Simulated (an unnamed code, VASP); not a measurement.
# BN: VASP beside the unnamed code, part 2 of 3

One calculation is typed for both programs; each brings its own data sets. How far apart do they land? The cell is taken from a series of runs on this material, whose earlier steps may have relaxed, scaled, displaced or heated it; both programs get it as it stands.

VASP 6.6.1 and the unnamed code.

So far: The structure; the unnamed code: zone-centre phonons, PBE, pair 1.

**3. VASP: zone-centre phonons, PBE, pair 1**

Level of this step: PBE; plane waves and PAW (B, N) (VASP).

The same cell, functional and mesh now go to VASP, with its own data sets.

Lines of VASP's logs that name or quote its potential files are left out.

Input file INCAR:

```
SYSTEM = BN
PREC = Accurate
ENCUT = 600
EDIFF = 1E-08
NELM = 120
ISMEAR = 0
SIGMA = 0.01
LREAL = .FALSE.
ALGO = Normal
GGA = PE
NBANDS = 10
LORBIT = 11
LWAVE = .FALSE.
LCHARG = .FALSE.
ISIF = 2
IBRION = 8
LEPSILON = .TRUE.
LASPH = .TRUE.
GGA_COMPAT = .FALSE.
EFERMI = MIDGAP
KPAR = 2
```

Input file POSCAR:

```
BN
1.0
   -0.0279631450      1.8203205419      1.8203205419
    1.8203205419     -0.0279631450      1.8203205419
    1.8203205419      1.8203205419     -0.0279631450
B N
1 1
Direct
    0.9999523895      0.9999523895      0.9999523895
    0.2500476105      0.2500476105      0.2500476105
```

Input file KPOINTS:

```
Automatic mesh
0
Gamma
12 12 12
0 0 0
```

PAW data sets: B and N (PBE family, release 64).

Command:

```bash
> mpirun -np 2 vasp_std
```

Numbers of over 12 decimals in the logs are rounded to 6 here.

What it wrote:

```text
[banner, memory and clock lines left out]
running    2 mpi-ranks, on    1 nodes
 distrk:  each k-point on    1 cores,    2 groups
 distr:  one band on    1 cores,    1 groups

 POSCAR found type information on POSCAR B N
 POSCAR found :  2 types and       2 ions
 LDA part: xc-table for (Slater+PW92), standard interpolation
 POSCAR, INCAR and KPOINTS ok, starting setup
 FFT: planning ... GRIDC
 FFT: planning ... GRID_SOFT
 FFT: planning ... GRID
 WAVECAR not read
 entering main loop
       N       E                     dE             d eps       ncg     rms          rms(c)
DAV:   1     0.144499359806E+02    0.14450E+02   -0.54485E+03  3884   0.889E+02
DAV:   2    -0.176998120257E+02   -0.32150E+02   -0.30970E+02  4608   0.194E+02
DAV:   3    -0.183297380748E+02   -0.62993E+00   -0.62885E+00  4498   0.236E+01
DAV:   4    -0.183306795979E+02   -0.94152E-03   -0.94148E-03  4126   0.977E-01
DAV:   5    -0.183306806127E+02   -0.10148E-05   -0.10149E-05  4368   0.333E-02    0.645E+00
DAV:   6    -0.174995327065E+02    0.83115E+00   -0.31311E+00  4850   0.114E+01    0.311E+00
DAV:   7    -0.174399016401E+02    0.59631E-01   -0.79160E-02  4124   0.258E+00    0.184E+00
DAV:   8    -0.174268470215E+02    0.13055E-01   -0.35708E-02  4342   0.147E+00    0.173E-01
DAV:   9    -0.174270278619E+02   -0.18084E-03   -0.90004E-04  4072   0.273E-01    0.751E-02
DAV:  10    -0.174271118354E+02   -0.83974E-04   -0.12415E-04  4198   0.108E-01    0.148E-02
DAV:  11    -0.174271172824E+02   -0.54470E-05   -0.95080E-06  4498   0.272E-02    0.945E-03
DAV:  12    -0.174271173841E+02   -0.10167E-06   -0.16844E-06  4224   0.996E-03    0.760E-04
DAV:  13    -0.174271173877E+02   -0.36075E-08   -0.36426E-08  4308   0.196E-03
   1 F= -.17427117E+02 E0= -.17427117E+02  d E =0.000000E+00
 Linear response reoptimize wavefunctions to high precision
DAV:   1    -0.174271174062E+02   -0.18559E-07   -0.38683E-09  4240   0.546E-04
DAV:   2    -0.174271174062E+02   -0.11369E-12   -0.27726E-11  2366   0.636E-05
 Linear response G [H, r] |phi>, progress :
  Direction:   1
       N       E                     dE             d eps       ncg     rms
RMM:   1    -0.350323174522E+02   -0.35032E+02   -0.98765E+00  8792   0.542E+01
RMM:   2    -0.306558081245E+02    0.43765E+01   -0.11532E+00  6005   0.114E+01
RMM:   3    -0.306635943327E+02   -0.77862E-02   -0.47590E-03  6355   0.545E-01
RMM:   4    -0.306636155765E+02   -0.21244E-04   -0.57713E-05  6734   0.369E-02
RMM:   5    -0.306636125286E+02    0.30480E-05   -0.50584E-06  6582   0.306E-03
RMM:   6    -0.306636120947E+02    0.43388E-06   -0.46656E-07  5952   0.320E-04
RMM:   7    -0.306636120494E+02    0.45270E-07   -0.14597E-08  4882   0.116E-04
RMM:   8    -0.306636120545E+02   -0.50966E-08   -0.19501E-08  4696   0.102E-04
 Linear response G [H, r] |phi>, progress :
  Direction:   2
       N       E                     dE             d eps       ncg     rms
RMM:   1    -0.342165330907E+02   -0.34217E+02   -0.14702E+01  9007   0.518E+01
RMM:   2    -0.327444638777E+02    0.14721E+01   -0.74769E-01  6040   0.101E+01
RMM:   3    -0.327578074347E+02   -0.13344E-01   -0.25570E-03  6459   0.467E-01
RMM:   4    -0.327579122332E+02   -0.10480E-03   -0.73634E-05  6878   0.317E-02
RMM:   5    -0.327579073309E+02    0.49023E-05   -0.10000E-05  6712   0.254E-03
RMM:   6    -0.327579064601E+02    0.87084E-06   -0.11303E-06  6026   0.312E-04
RMM:   7    -0.327579063413E+02    0.11878E-06    0.58378E-08  4962   0.159E-04
RMM:   8    -0.327579063408E+02    0.46272E-09    0.64109E-08  4931   0.149E-04
 Linear response G [H, r] |phi>, progress :
  Direction:   3
       N       E                     dE             d eps       ncg     rms
RMM:   1    -0.259209229778E+02   -0.25921E+02    0.71368E+01  8523   0.546E+01
RMM:   2    -0.251251822212E+02    0.79574E+00   -0.11010E+00  6018   0.110E+01
RMM:   3    -0.251364704175E+02   -0.11288E-01   -0.48678E-03  6419   0.568E-01
RMM:   4    -0.251365557447E+02   -0.85327E-04   -0.57841E-05  6745   0.401E-02
RMM:   5    -0.251365534790E+02    0.22657E-05   -0.51989E-06  6587   0.349E-03
RMM:   6    -0.251365530287E+02    0.45023E-06   -0.36673E-07  5981   0.399E-04
RMM:   7    -0.251365530082E+02    0.20589E-07   -0.15397E-07  4880   0.158E-04
RMM:   8    -0.251365529967E+02    0.11442E-07   -0.13342E-07  4655   0.142E-04
RMM:   9    -0.251365529976E+02   -0.88222E-09   -0.17686E-07  4560   0.142E-04
RMM:  10    -0.251365529991E+02   -0.14739E-08   -0.59502E-07  4065   0.142E-04
RMM:  11    -0.251365530013E+02   -0.22146E-08   -0.52529E-07  3426   0.142E-04
 Linear response to external field (no local field effect), progress :
  Direction:   1
       N       E                     dE             d eps       ncg     rms          rms(c)
RMM:   1    -0.137113757961E+00   -0.13711E+00   -0.42950E-01  8426   0.216E+00
RMM:   2    -0.137991788378E+00   -0.87803E-03   -0.49773E-04  6146   0.207E-01
RMM:   3    -0.137993547599E+00   -0.17592E-05   -0.10206E-06  6279   0.902E-03
RMM:   4    -0.137993551413E+00   -0.38136E-08   -0.44262E-09  6169   0.522E-04
 change of polarisation eV/A/(eV/A) component  1 :     0.276     0.043     0.010
 dielectric tensor                  component  1 :     5.047     0.624     0.146
 Linear response to external field (no local field effect), progress :
  Direction:   2
[...]
RMM:   1    -0.928289118087E-01   -0.92829E-01   -0.27793E-01  8633   0.188E+00
RMM:   2    -0.935518220160E-01   -0.72291E-03   -0.38183E-04  6131   0.187E-01
RMM:   3    -0.935533652460E-01   -0.15432E-05   -0.89945E-07  6309   0.824E-03
RMM:   4    -0.935533684290E-01   -0.31830E-08   -0.40981E-09  6177   0.494E-04
 change of polarisation eV/A/(eV/A) component  3 :     0.010    -0.063     0.187
 dielectric tensor                  component  3 :     0.145    -0.928     3.743
 Linear response to external field, progress :
  Direction:   1
       N       E                     dE             d eps       ncg     rms          rms(c)
RMM:   1    -0.127205287755E+00   -0.12721E+00   -0.39740E-01 21485   0.208E+00
RMM:   2    -0.128021190226E+00   -0.81590E-03   -0.46338E-04 15426   0.204E-01    0.615E-01
RMM:   3    -0.127267983660E+00    0.75321E-03   -0.94340E-04 15782   0.237E-01    0.371E-01
RMM:   4    -0.134341462571E+00   -0.70735E-02   -0.14130E-03 15768   0.299E-01    0.451E-02
RMM:   5    -0.135277673878E+00   -0.93621E-03   -0.24455E-05 15911   0.422E-02    0.481E-03
RMM:   6    -0.135314789328E+00   -0.37115E-04   -0.17876E-07 16212   0.417E-03    0.259E-03
RMM:   7    -0.135344974287E+00   -0.30185E-04   -0.14096E-07 15914   0.375E-03    0.164E-04
RMM:   8    -0.135345584778E+00   -0.61049E-06   -0.12811E-10 14302   0.120E-04    0.544E-05
RMM:   9    -0.135345635663E+00   -0.50885E-07   -0.12279E-10 13294   0.114E-04    0.493E-06
 change of polarisation eV/A/(eV/A) component  1 :     0.250     0.032    -0.039
 dielectric tensor                  component  1 :     4.659     0.467    -0.565
 Linear response to external field, progress :
  Direction:   2
       N       E                     dE             d eps       ncg     rms          rms(c)
RMM:   1    -0.127204994301E+00   -0.12720E+00   -0.39740E-01 21485   0.208E+00
RMM:   2    -0.128021180435E+00   -0.81619E-03   -0.46215E-04 15423   0.204E-01    0.615E-01
RMM:   3    -0.127268012495E+00    0.75317E-03   -0.94324E-04 15778   0.237E-01    0.371E-01
RMM:   4    -0.134341504117E+00   -0.70735E-02   -0.14127E-03 15772   0.299E-01    0.451E-02
RMM:   5    -0.135277720811E+00   -0.93622E-03   -0.24467E-05 15916   0.422E-02    0.481E-03
RMM:   6    -0.135314832806E+00   -0.37112E-04   -0.18128E-07 16214   0.418E-03    0.259E-03
RMM:   7    -0.135345007287E+00   -0.30174E-04   -0.14242E-07 15909   0.375E-03    0.164E-04
RMM:   8    -0.135345620698E+00   -0.61341E-06   -0.25537E-10 14318   0.120E-04    0.541E-05
RMM:   9    -0.135345667063E+00   -0.46365E-07   -0.15321E-10 13290   0.114E-04    0.519E-06
 change of polarisation eV/A/(eV/A) component  2 :     0.018     0.250    -0.025
 dielectric tensor                  component  2 :     0.266     4.659    -0.364
 Linear response to external field, progress :
  Direction:   3
       N       E                     dE             d eps       ncg     rms          rms(c)
RMM:   1    -0.127205499103E+00   -0.12721E+00   -0.39740E-01 21484   0.208E+00
RMM:   2    -0.128021178126E+00   -0.81568E-03   -0.46454E-04 15426   0.204E-01    0.615E-01
RMM:   3    -0.127268002161E+00    0.75318E-03   -0.94346E-04 15783   0.237E-01    0.371E-01
RMM:   4    -0.134341557522E+00   -0.70736E-02   -0.14129E-03 15770   0.299E-01    0.451E-02
RMM:   5    -0.135277775704E+00   -0.93622E-03   -0.24458E-05 15911   0.422E-02    0.481E-03
RMM:   6    -0.135314886383E+00   -0.37111E-04   -0.18034E-07 16209   0.417E-03    0.259E-03
RMM:   7    -0.135345069494E+00   -0.30183E-04   -0.14188E-07 15921   0.375E-03    0.164E-04
RMM:   8    -0.135345679961E+00   -0.61047E-06   -0.27129E-10 14300   0.120E-04    0.543E-05
RMM:   9    -0.135345729736E+00   -0.49775E-07   -0.19975E-10 13304   0.114E-04    0.495E-06
 change of polarisation eV/A/(eV/A) component  3 :     0.032    -0.038     0.250
 dielectric tensor                  component  3 :     0.462    -0.561     4.659
 Linear response DOF=           2
 Linear response progress:
  Degree of freedom:   1/  2
       N       E                     dE             d eps       ncg     rms          rms(c)
RMM:   1    -0.395549875287E-01   -0.39555E-01   -0.18507E-02 24047   0.142E+00
RMM:   2    -0.350668376133E-01    0.44881E-02   -0.62411E-04 14636   0.324E-01    0.128E-01
RMM:   3    -0.350830739758E-01   -0.16236E-04   -0.52965E-05 15411   0.672E-02    0.730E-02
RMM:   4    -0.352930169443E-01   -0.20994E-03   -0.50757E-05 15478   0.787E-02    0.773E-03
RMM:   5    -0.352851199286E-01    0.78970E-05    0.11966E-05 15781   0.764E-03    0.308E-03
RMM:   6    -0.352707768287E-01    0.14343E-04    0.11555E-06 15737   0.458E-03    0.516E-04
RMM:   7    -0.352676638688E-01    0.31130E-05    0.10922E-07 15985   0.797E-04    0.871E-05
RMM:   8    -0.352672492130E-01    0.41466E-06    0.11506E-07 16065   0.111E-04    0.366E-05
RMM:   9    -0.352672668633E-01   -0.17650E-07    0.91639E-08 16144   0.515E-05    0.228E-06
RMM:  10    -0.352672658291E-01    0.10342E-08    0.85276E-08 15131   0.648E-06    0.126E-06
 first order change of Fermi-energy  -0.28537E+01
 force on displaced ion       1 direction 1 : -21.767  -1.005  -1.005
 Born effective charge ion    1 direction 1 :   1.930  -0.014  -0.014
 Linear response progress:
  Degree of freedom:   2/  2
       N       E                     dE             d eps       ncg     rms          rms(c)
RMM:   1    -0.230649345972E+00   -0.23065E+00    0.13251E-01 20056   0.335E+00
RMM:   2    -0.226509959367E+00    0.41394E-02   -0.25570E-03 14500   0.548E-01    0.211E-01
RMM:   3    -0.227635670782E+00   -0.11257E-02   -0.34871E-04 14233   0.149E-01    0.116E-01
RMM:   4    -0.229693470087E+00   -0.20578E-02   -0.33340E-04 13807   0.147E-01    0.240E-02
RMM:   5    -0.229749850495E+00   -0.56380E-04   -0.96575E-06 15893   0.292E-02    0.135E-03
RMM:   6    -0.229758276746E+00   -0.84263E-05   -0.27154E-07 15598   0.165E-03    0.592E-04
RMM:   7    -0.229752983774E+00    0.52930E-05   -0.57206E-08 16000   0.764E-04    0.102E-04
RMM:   8    -0.229753117505E+00   -0.13373E-06   -0.43067E-08 15273   0.111E-04    0.304E-05
RMM:   9    -0.229753042533E+00    0.74971E-07   -0.32333E-08 16086   0.538E-05    0.397E-06
RMM:  10    -0.229753049477E+00   -0.69432E-08   -0.38457E-08 15833   0.117E-05    0.146E-06
 first order change of Fermi-energy   0.28542E+01
 force on displaced ion       2 direction 1 : -21.766  -1.006  -1.006
 Born effective charge ion    2 direction 1 :  -1.929   0.014   0.014
 Born effective charges drift removed
 Linear response finished
```

Hardware: 2 MPI ranks of Intel Xeon Platinum 8488C (Sapphire Rapids), shared host.

OUTCAR, selected parts (step 3):

```text
ion  position               nearest neighbor table
   1  1.000  1.000  1.000-   2 1.56   2 1.60   2 1.60   2 1.60
   2  0.250  0.250  0.250-   1 1.56   1 1.60   1 1.60   1 1.60

  LATTYP: Found a trigonal (rhomboedric) cell.
 ALAT       =     2.5744738663
 COS(alpha) =     0.4845811643

 Subroutine GETGRP returns: Found  6 space group operations
 (whereof  6 operations were pure point group operations)

The static configuration has the point symmetry C_3v.

 Found    189 irreducible k-points:

   k-points           NKPTS =    189   k-points in BZ     NKDIM =    189   number of bands    NBANDS=     10

   dimension x,y,z NGX =    24 NGY =   24 NGZ =   24
   dimension x,y,z NGXF=    48 NGYF=   48 NGZF=   48

   ENCUT  =  600.0 eV  44.10 Ry    6.64 a.u.   5.14  5.14  5.14*2*pi/ulx,y,z

   NELECT =       8.0000    total number of electrons

 k-points in reciprocal lattice and weights: Automatic mesh
   0.00000000  0.00000000  0.00000000       0.001
   0.08333333 -0.00000000 -0.00000000       0.003
   0.16666667 -0.00000000 -0.00000000       0.003
   0.25000000  0.00000000 -0.00000000       0.003
   0.33333333 -0.00000000 -0.00000000       0.003
   0.41666667  0.00000000 -0.00000000       0.003
   0.50000000  0.00000000 -0.00000000       0.002
   0.08333333  0.08333333 -0.00000000       0.003
   0.16666667  0.08333333  0.00000000       0.007
[...]
-0.41666667  0.50000000  0.41666667       0.003
   0.50000000  0.50000000  0.50000000       0.001

 average (electrostatic) potential at core
       1 -25.0807       2 -60.9001

  Total       -0.9549063     -0.9549063     -0.9549063      0.4821768      0.4821768      0.4821768
  in kB     -123.9666426   -123.9666426   -123.9666426     62.5965497     62.5965497     62.5965497
  external PRESSURE =    -123.9666426 kB  Pullay stress =       0.0000000 kB

  energy-cutoff  :      600.00
  volume of cell :       12.34
      direct lattice vectors                 reciprocal lattice vectors
    -0.027963145  1.820320542  1.820320542    -0.268427332  0.272615153  0.272615153
     1.820320542 -0.027963145  1.820320542     0.272615153 -0.268427332  0.272615153
     1.820320542  1.820320542 -0.027963145     0.272615153  0.272615153 -0.268427332

 POSITION                                       TOTAL-FORCE (eV/Angst)
 -----------------------------------------------------------------------------------
      3.61251      3.61251      3.61251        -0.003822     -0.003822     -0.003822
      0.90334      0.90334      0.90334         0.003822      0.003822      0.003822
 -----------------------------------------------------------------------------------
    total drift:                                0.000014      0.000014      0.000014

 MACROSCOPIC STATIC DIELECTRIC TENSOR (including local field effects in DFT)
 ------------------------------------------------------
           4.659086    -0.049253    -0.049253
          -0.049253     4.659086    -0.049253
          -0.049253    -0.049253     4.659086
 ------------------------------------------------------

 PIEZOELECTRIC TENSOR (including local field effects)  for field in x, y, z        (C/m^2)
          XX          YY          ZZ          XY          YZ          ZX
  --------------------------------------------------------------------------------
  x    -0.00632     0.01594     0.01594     0.01144    -1.04043     0.01144
  y     0.01594    -0.00632     0.01594     0.01144     0.01144    -1.04043
  z     0.01594     0.01594    -0.00632    -1.04043     0.01144     0.01144

 BORN EFFECTIVE CHARGES (including local field effects) (in |e|, cummulative output)
 ---------------------------------------------------------------------------------
 ion    1
    1     1.92978    -0.01412    -0.01412
    2    -0.01412     1.92978    -0.01412
    3    -0.01412    -0.01412     1.92978
 ion    2
    1    -1.92978     0.01412     0.01412
    2     0.01412    -1.92978     0.01412
    3     0.01412     0.01412    -1.92978

 Eigenvectors and eigenvalues of the dynamical matrix
 ----------------------------------------------------

   1 f  =   30.863890 THz   193.923543 2PiTHz 1029.508569 cm-1   127.642737 meV
             X         Y         Z           dx          dy          dz
      3.612506  3.612506  3.612506     0.433690    0.433690    0.433690
      0.903341  0.903341  0.903341    -0.381112   -0.381112   -0.381112

   2 f  =   28.839905 THz   181.206465 2PiTHz  961.995670 cm-1   119.272208 meV
             X         Y         Z           dx          dy          dz
      3.612506  3.612506  3.612506     0.306681    0.306681   -0.613361
      0.903341  0.903341  0.903341    -0.269469   -0.269469    0.538939

   3 f  =   28.839905 THz   181.206465 2PiTHz  961.995670 cm-1   119.272208 meV
             X         Y         Z           dx          dy          dz
      3.612506  3.612506  3.612506    -0.531186    0.531186    0.000000
      0.903341  0.903341  0.903341     0.466734   -0.466734   -0.000000

   4 f/i=    0.000682 THz     0.004288 2PiTHz    0.022762 cm-1     0.002822 meV
             X         Y         Z           dx          dy          dz
      3.612506  3.612506  3.612506     0.381112    0.381112    0.381112
      0.903341  0.903341  0.903341     0.433690    0.433690    0.433690

   5 f/i=    0.001001 THz     0.006287 2PiTHz    0.033376 cm-1     0.004138 meV
             X         Y         Z           dx          dy          dz
      3.612506  3.612506  3.612506    -0.156660   -0.368250    0.524911
      0.903341  0.903341  0.903341    -0.178294   -0.419102    0.597396

   6 f/i=    0.001001 THz     0.006287 2PiTHz    0.033376 cm-1     0.004138 meV
             X         Y         Z           dx          dy          dz
      3.612506  3.612506  3.612506    -0.515667    0.393505    0.122162
      0.903341  0.903341  0.903341    -0.586876    0.447845    0.139031

 MACROSCOPIC STATIC DIELECTRIC TENSOR IONIC CONTRIBUTION
 ------------------------------------------------------
           2.522377    -0.146349    -0.146349
          -0.146349     2.522377    -0.146349
          -0.146349    -0.146349     2.522377
 ------------------------------------------------------

 ELASTIC MODULI CONTR FROM IONIC RELAXATION (kBar)
 Direction    XX          YY          ZZ          XY          YZ          ZX
 --------------------------------------------------------------------------------
 XX          -7.8114     -7.7570     -7.7570     -6.2538     -5.4772     -6.1393
 YY          -7.7570     -7.8114     -7.7570     -6.1393     -6.2538     -5.4772
 ZZ          -7.7570     -7.7570     -7.8114     -5.4772     -6.1393     -6.2538
 XY          -6.2538     -6.1393     -5.4772    -11.0173     -1.3369     -1.3369
 YZ          -5.4772     -6.2538     -6.1393     -1.3369    -11.0173     -1.3369
 ZX          -6.1393     -5.4772     -6.2538     -1.3369     -1.3369    -11.0173
 --------------------------------------------------------------------------------

 PIEZOELECTRIC TENSOR IONIC CONTR  for field in x, y, z        (C/m^2)
          XX          YY          ZZ          XY          YZ          ZX
  --------------------------------------------------------------------------------
  x     0.07909     0.06775     0.06775     0.11666    -0.04508     0.09283
  y     0.06775     0.07909     0.06775     0.09283     0.11666    -0.04508
  z     0.06775     0.06775     0.07909    -0.04508     0.09283     0.11666
```

**4. Side by side**

Known differences besides the potentials themselves: fixed occupations in the unnamed code, narrow Gaussian smearing in VASP; the cutoff is 420 eV in the unnamed code and 600 eV in VASP. Total energies have different zeros and are not compared.

Both answers:

| quantity | unnamed code | VASP | difference |
| --- | --- | --- | --- |
| ε∞ xx | 4.66 | 4.66 | +0.04 % |
| ε∞ yy | 4.66 | 4.66 | +0.04 % |
| ε∞ zz | 4.66 | 4.66 | +0.04 % |
| Born charge of B1 (mean of the diagonal) (e) | 1.93 | 1.93 | 0.00 |
| Born charge of N2 (mean of the diagonal) (e) | -1.93 | -1.93 | 0.00 |
| optical mode 1 to 2 (cm⁻¹) | 957.2 | 962.0 | -0.50 % |
| optical mode 3 (cm⁻¹) | 1024.2 | 1029.5 | -0.52 % |

Modes are paired by rising frequency, not by their patterns, so a pair may set unlike modes beside each other; they are those without the splitting of longitudinal modes.

(Continued in part 3 of 3.)

[Lines on the potential files, build, host, timing and source positions are cut from VASP's logs without a mark.]

[Logs are printed without paths, hosts, clocks, repeated set-up lines and the standing remarks that a program may print on its own settings, such as how far it seeks lower states.]

[Hosts, paths, dates, database ids (printed as entryN), source tags and the programs' standing remarks are cut or masked in the printed files.]

[VASP runs that did not converge can be left out without a line of their own.]
